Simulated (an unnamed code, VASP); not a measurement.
# Hf5Ge3 (P6_3/mcm): VASP beside the unnamed code, part 2 of 2

Wanted: the spread between two codes on one cell, functional and k mesh. The two relaxations start from unlike cells of this crystal (the structure described is the unnamed code's start), so only their ends are compared.

VASP 6.6.1 and the unnamed code.

So far: Starting point; VASP: relaxation of cell and atoms, LDA.

## (3) the unnamed code: relaxation of cell and atoms, LDA

Level of this step: the unnamed code beside VASP: Kohn-Sham DFT, plane waves, LDA (unnamed code).

The unnamed code runs on its default PAW (the set named soft_2) files.

Its own start cell and the same functional (in two slightly different forms), mesh and smearing now go to the unnamed code.

input.yaml

```yaml
crystal:
  lattice:
    - [7.941686, 0.0, 0.0]
    - [-3.970843, 6.8777019, 0.0]
    - [0.0, 0.0, 5.526277]
  atoms:
    - { symbol: Hf, position: [0.33333333, 0.66666667, 0.0] }
    - { symbol: Hf, position: [0.66666667, 0.33333333, 0.5] }
    - { symbol: Hf, position: [0.66666667, 0.33333333, 0.0] }
    - { symbol: Hf, position: [0.33333333, 0.66666667, 0.5] }
    - { symbol: Hf, position: [0.25307803, 0.0, 0.25] }
    - { symbol: Hf, position: [0.25307803, 0.25307803, 0.75] }
    - { symbol: Hf, position: [0.0, 0.74692197, 0.75] }
    - { symbol: Hf, position: [0.0, 0.25307803, 0.25] }
    - { symbol: Hf, position: [0.74692197, 0.74692197, 0.25] }
    - { symbol: Hf, position: [0.74692197, 0.0, 0.75] }
    - { symbol: Ge, position: [0.61077276, 0.0, 0.25] }
    - { symbol: Ge, position: [0.61077276, 0.61077276, 0.75] }
    - { symbol: Ge, position: [0.0, 0.38922724, 0.75] }
    - { symbol: Ge, position: [0.0, 0.61077276, 0.25] }
    - { symbol: Ge, position: [0.38922724, 0.38922724, 0.25] }
    - { symbol: Ge, position: [0.38922724, 0.0, 0.75] }
basis:
  ecutwfc: 420
  xc_grid: 2
hamiltonian:
  xc: lda
kpoints:
  mp_grid: { grid: [6, 6, 7] }
scf:
  occupations: { method: fermi_dirac, width: 0.05 }
  max_iter: 150
output:
  forces: true
  stress: true
relax:
  f_tol: 0.01
  max_steps: 60
  cell: {}
checkpoint:
  write: "../lda.run"
  compress: false
  write_wavefunctions: false
  write_every: 100000
```

The run is started by

```bash
$ dft run input.yaml --threads 4 --pin off --max-ram 5652MiB --backend cpu --events-out ev --progress --plain --runs-dir out
```

Numbers of over 12 decimals in the logs are rounded to 6 here.

What it wrote:

```text
Engine: dft, aarch64-unknown-linux-gnu
Pseudopotentials: kind: paw
Pseudopotential: Hf, paw, valence charge 26, recommended cutoff 420 eV (normal), Hf.paw
Pseudopotential: Ge, paw, valence charge 14, recommended cutoff 420 eV (normal), Ge.paw
Functional definition: SPW92
  exchange = slater_x
  correlation = pw_c
Crystal: 16 atoms, lattice volume = 301.848 Å³
Basis set: ecut = 420 eV, 5893 PW (Γ), exchange–correlation on 108×108×80 points (8 copies of the dense FFT grid, shifted against one another)
Bands: 207, of which v1, the nominal top of the filled ones, is band 172 counted from 1 (171 counted from 0)
Symmetry: 24 space group operations
Space group: P63/mcm (ITA 193), of the structure as read, at distance tolerance 6.7e-5 Å
k-points: 28 of 252
Non-local potential: Hf, projectors of the file, l = 0: 3, l = 1: 2, l = 2: 2, l = 3: 3
Non-local potential: Ge, projectors of the file, l = 0: 2, l = 1: 2, l = 2: 3, l = 3: 1
PAW form: soft (Blöchl's): semilocal exchange-correlation on the pseudo side does not see the compensation charge
PAW frozen core: Hf, regenerated for the run's functional, and the local potential with it (the file was generated under x = pbe(κ = 0.804, μ = 0.219515), c = pbe(β = 0.066725))
PAW frozen core: Ge, regenerated for the run's functional, and the local potential with it (the file was generated under x = pbe(κ = 0.804, μ = 0.219515), c = pbe(β = 0.066725))
PAW one-centre angular grid: Hf, 590 points (default); XC on 64 Gauss nodes
PAW one-centre angular grid: Ge, 590 points (default); XC on 64 Gauss nodes
Initial density: superposition of atomic densities (neutral atoms: chi_scale 0, normalization atom), corrected by the library's trained network
Initial wavefunctions: pseudopotential atomic-orbital guess
Functional: x = slater, c = lda
SCF iter   1: F=—  HF=-180074.885697 eV  |F-HF|=—  |Δ(HF+E_count)|=         —  Δρ=6.81e-3  dr2=4.84e-1  ethr=1.77e-3  ⟨swp⟩=4.5  Hψ=16815  notcnv=0  defer=192
preconditioner: auto → Kerker (q_TF=auto, 2.788 Å⁻¹)  [metal: Δε(μ)=0.022 eV  Ē_g=19.073 eV  σ=0.050 eV  W_gap=0.11  n_scr=124 (ndim 8)  ℏωp=38.5 eV  f_vac=0.000  D(μ)=8.02/eV (n_scr^D=56)]
SCF iter   2: F=—  HF=-180074.843541 eV  |F-HF|=—  |Δ(HF+E_count)|=   4.22e-2  Δρ=3.75e-3  dr2=1.52e-1  ethr=1.41e-4  ⟨swp⟩=1.4  Hψ=6714  notcnv=0  defer=551
SCF iter   3: F=—  HF=-180074.828723 eV  |F-HF|=—  |Δ(HF+E_count)|=   1.48e-2  Δρ=1.61e-3  dr2=3.17e-2  ethr=4.43e-5  ⟨swp⟩=2.0  Hψ=7012  notcnv=0  defer=551
SCF iter   4: F=—  HF=-180074.820724 eV  |F-HF|=—  |Δ(HF+E_count)|=   8.00e-3  Δρ=9.24e-4  dr2=7.59e-3  ethr=9.20e-6  ⟨swp⟩=2.0  Hψ=9834  notcnv=0  defer=551
SCF iter   5: F=—  HF=-180074.818498 eV  |F-HF|=—  |Δ(HF+E_count)|=   2.23e-3  Δρ=3.75e-4  dr2=1.31e-3  ethr=2.21e-6  ⟨swp⟩=2.0  Hψ=6877  notcnv=0  defer=551
SCF iter   6: F=—  HF=-180074.818124 eV  |F-HF|=—  |Δ(HF+E_count)|=   3.74e-4  Δρ=2.29e-4  dr2=2.53e-4  ethr=3.81e-7  ⟨swp⟩=2.0  Hψ=8884  notcnv=0  defer=551
SCF iter   7: F=—  HF=-180074.818086 eV  |F-HF|=—  |Δ(HF+E_count)|=   3.83e-5  Δρ=9.80e-5  dr2=2.62e-5  ethr=7.36e-8  ⟨swp⟩=2.0  Hψ=10031  notcnv=0  defer=551
SCF iter   8: F=—  HF=-180074.818242 eV  |F-HF|=—  |Δ(HF+E_count)|=   1.57e-4  Δρ=4.44e-5  dr2=6.05e-6  ethr=7.62e-9  ⟨swp⟩=2.1  Hψ=10594  notcnv=0  defer=603
SCF iter   9: F=—  HF=-180074.818237 eV  |F-HF|=—  |Δ(HF+E_count)|=   5.48e-6  Δρ=2.14e-5  dr2=1.73e-6  ethr=1.76e-9  ⟨swp⟩=2.0  Hψ=8437  notcnv=0  defer=603
SCF iter  10: F=—  HF=-180074.818236 eV  |F-HF|=—  |Δ(HF+E_count)|=   5.62e-7  Δρ=7.03e-6  dr2=2.10e-7  ethr=5.04e-10  ⟨swp⟩=2.0  Hψ=9827  notcnv=0  defer=603
SCF iter  11: F=-180074.818236 eV  HF=-180074.818236 eV  |F-HF|=9.14e-9  |Δ(HF+E_count)|=   4.92e-8  Δρ=1.07e-6  dr2=4.53e-9  ethr=2.91e-11  ⟨swp⟩=4.5  Hψ=20576  notcnv=0
SCF 1 converged in 11 iterations: F = -180074.818236 eV  dr2 = 4.53e-9
  greatest PAW one-centre occupation: 0.998 electrons in one spin orbital (limit 2), on the Ge atom at site 14 (counted from 0), in its partial waves of l = 2
relax step   1: F+E_penalty+E_count = -180074.81823636 eV  Δ(F+E_penalty+E_count) = +0.000e0 eV  max|allowed force component| = 3.279e-2 eV/Å  Δτ_max = 0.0000 Å  P = -5.957 GPa  Ω = 301.848 Å³  (11 SCF iters, dr2 threshold 1.00e-7 eV, accepted)
[...]
relax step   3: F+E_penalty+E_count = -180075.06014875 eV  Δ(F+E_penalty+E_count) = -2.419e-1 eV  max|allowed force component| = 1.805e-2 eV/Å  Δτ_max = 0.0100 Å  P = -0.803 GPa  Ω = 290.725 Å³  energy of the carried Pulay correction = +2.420e-3 eV  (14 SCF iters, accepted)
[...]
relax step   4: F+E_penalty+E_count = -180075.06456238 eV  Δ(F+E_penalty+E_count) = -4.414e-3 eV  max|allowed force component| = 5.801e-3 eV/Å  Δτ_max = 0.0027 Å  P = -0.017 GPa  Ω = 289.187 Å³  energy of the carried Pulay correction = +2.762e-3 eV  (5 SCF iters, dr2 threshold 1.60e-6 eV, accepted)
[...]
relax step   5: F+E_penalty+E_count = -180075.06173383 eV  Δ(F+E_penalty+E_count) = +2.829e-3 eV  max|allowed force component| = 5.857e-3 eV/Å  Δτ_max = 0.0000 Å  P = -0.015 GPa  Ω = 289.187 Å³  stress off target by 3.16e-2 GPa  SCF on the basis re-selected at this cell (its energy is not comparable with the rows above)  (9 SCF iters)
basis re-selected at this cell: Δ(F+E_penalty+E_count) = +2.829e-3 eV, ΔP = +0.002 GPa vs the last step (what re-selecting the basis moved, of the pressure what is left beyond the Pulay correction that the steps carried, after the strain that the cell walked since its last selection, with what the two solves' SCF thresholds leave and, on support functions, any second-order correction that the steps lacked; it is no m [...]
SCF converged after 9 iterations
Free energy (F): -180075.061734 eV
Harris-Foulkes:  -180075.061734 eV  (|F-HF|=2.91e-11)
Internal energy: -180074.991643 eV  (E = F + TS)
E sigma→0 (E₀):  -180075.026688 eV
Entropy (-TS):   -0.070091 eV (-4.381 meV/atom)
Fermi energy:    19.583882 eV
--- Per-component energies (eV) ---
  E_band       = 348.520063
  E_kinetic    = 4954.616309
  E_local      = -61731.288344  (includes V_loc(G=0)·N_el)
  E_nonlocal   = -9793.249111
  E_hartree    = 28881.896340
  E_xc         = -3445.836142
  E_vxc        = -3082.247352  (∫ρ·V_xc dr)
  E_paw        = -78509.534607  (= ΣΔE_a)
  E_vpaw       = 12236.894073  (= ΣTr[D̂ρ^β])
  E_aug_tail   = 0.001658  (compensation charges beyond the density's cutoff)
  E_ewald      = -60467.620127
  E_core_change = 36.022383  (= ΣΔE_core)
  E_smearing   = -0.070091  (= −TS)
  E_closure    = -0.000000  (closes the sum)
  Σ components = -180075.061734   (vs F -180075.061734, Δ=0.00e0)
--- Forces (eV/Å), atoms counted from 1 ---
  atom   1  Hf    -0.00000000     0.00000000    -0.00000000
  atom   2  Hf     0.00000000    -0.00000000     0.00000000
  atom   3  Hf    -0.00000000    -0.00000000     0.00000000
  atom   4  Hf    -0.00000000     0.00000000    -0.00000000
  atom   5  Hf     0.00272383    -0.00000000    -0.00000000
  atom   6  Hf     0.00136191     0.00235890     0.00000000
  atom   7  Hf     0.00136191    -0.00235890     0.00000000
  atom   8  Hf    -0.00136191     0.00235890    -0.00000000
  atom   9  Hf    -0.00136191    -0.00235890    -0.00000000
  atom  10  Hf    -0.00272383     0.00000000     0.00000000
  atom  11  Ge    -0.00585747    -0.00000000    -0.00000000
  atom  12  Ge    -0.00292873    -0.00507272     0.00000000
  atom  13  Ge    -0.00292873     0.00507272    -0.00000000
  atom  14  Ge     0.00292873    -0.00507272     0.00000000
  atom  15  Ge     0.00292873     0.00507272    -0.00000000
  atom  16  Ge     0.00585747     0.00000000     0.00000000
  max |Σ_I F_I| component: 9.54e-18 eV/Å
--- Stress (GPa, compression-positive) ---
       -0.006965       0.000000      -0.000000
        0.000000      -0.006965       0.000000
        0.000000       0.000000      -0.031616
  P = ⅓ Tr σ = -0.0152 GPa (-0.152 kbar)
--- Relaxed structure (4 steps of the walk, 3 accepted, 1 SCFs on fresh bases) ---
  F+E_penalty+E_count = -180075.06173383 eV   max|allowed force component| = 5.857e-3 eV/Å   (the final SCF, on the basis selected at the relaxed cell)
  cell:  # Å, volume = 289.1869 Å³
    - [7.838116, 0, 4.3352646725186345e-18]
    - [-3.919058, 6.788008, -2.1676323362593172e-18]
    - [3.0167238188230964e-18, 0, 5.435313]
  atoms:
    - { symbol: Hf, position: [0.333333, 0.666667, 0] }
    - { symbol: Hf, position: [0.666667, 0.333333, 0.500000] }
    - { symbol: Hf, position: [0.666667, 0.333333, 0] }
    - { symbol: Hf, position: [0.333333, 0.666667, 0.500000] }
    - { symbol: Hf, position: [0.251483, 0, 0.250000] }
    - { symbol: Hf, position: [0.251483, 0.251483, 0.750000] }
    - { symbol: Hf, position: [5.52224922255134e-17, 0.748517, 0.750000] }
    - { symbol: Hf, position: [0, 0.251483, 0.250000] }
    - { symbol: Hf, position: [0.748517, 0.748517, 0.250000] }
    - { symbol: Hf, position: [0.748517, 0, 0.750000] }
    - { symbol: Ge, position: [0.610255, 0, 0.250000] }
    - { symbol: Ge, position: [0.610255, 0.610255, 0.750000] }
    - { symbol: Ge, position: [2.7466916609884492e-17, 0.389745, 0.750000] }
    - { symbol: Ge, position: [0, 0.610255, 0.250000] }
    - { symbol: Ge, position: [0.389745, 0.389745, 0.250000] }
    - { symbol: Ge, position: [0.389745, 0, 0.750000] }
```

Wall time 3.3 min (4 threads of Arm Neoverse V1, shared host).

## (4) Comparison

Known differences besides the potentials themselves: the two LDA forms differ slightly; the data sets hold 344 valence electrons in the unnamed code (on its default PAW (the set named soft_2) files) and 184 in VASP; the cutoff is 420 eV in the unnamed code and 500 eV in VASP; VASP's log shows a relativistic correction to its local exchange, the unnamed code's none; the unnamed code adds a Pulay correction to the stress that steers its cell, VASP none. Total energies have different zeros and are not compared.

Compared:

```
                                         quantity  unnamed   VASP  difference
                                      volume (Å³)  289.19  289.50     -0.11 %
edge a after relaxation, in the typed setting (Å)   7.838   7.842     -0.05 %
edge c after relaxation, in the typed setting (Å)   5.435   5.435     +0.00 %
```

## (5) What came out

```
difference in volume (relaxation of cell and atoms, LDA) : -0.11 %
```

The difference in volume is -0.11 % (relaxation of cell and atoms, LDA), within the 1.2 % picked in this series as the mark of a large difference, as far as the stopping tolerances let one tell. The data sets hold unlike numbers of valence electrons (344 in the unnamed code and 184 in VASP), so part of the differences may come from the potentials. How closely two codes agree says nothing of how well the functional describes the real material.

[Lines on the potential files, build, host, timing and source positions are cut from VASP's logs without a mark.]

[Logs are printed without paths, hosts, clocks, repeated set-up lines and the standing remarks that a program may print on its own settings, such as how far it seeks lower states.]

[Hosts, paths, dates, database ids (printed as entryN), source tags and the programs' standing remarks are cut or masked in the printed files.]

[VASP runs that did not converge can be left out without a line of their own.]
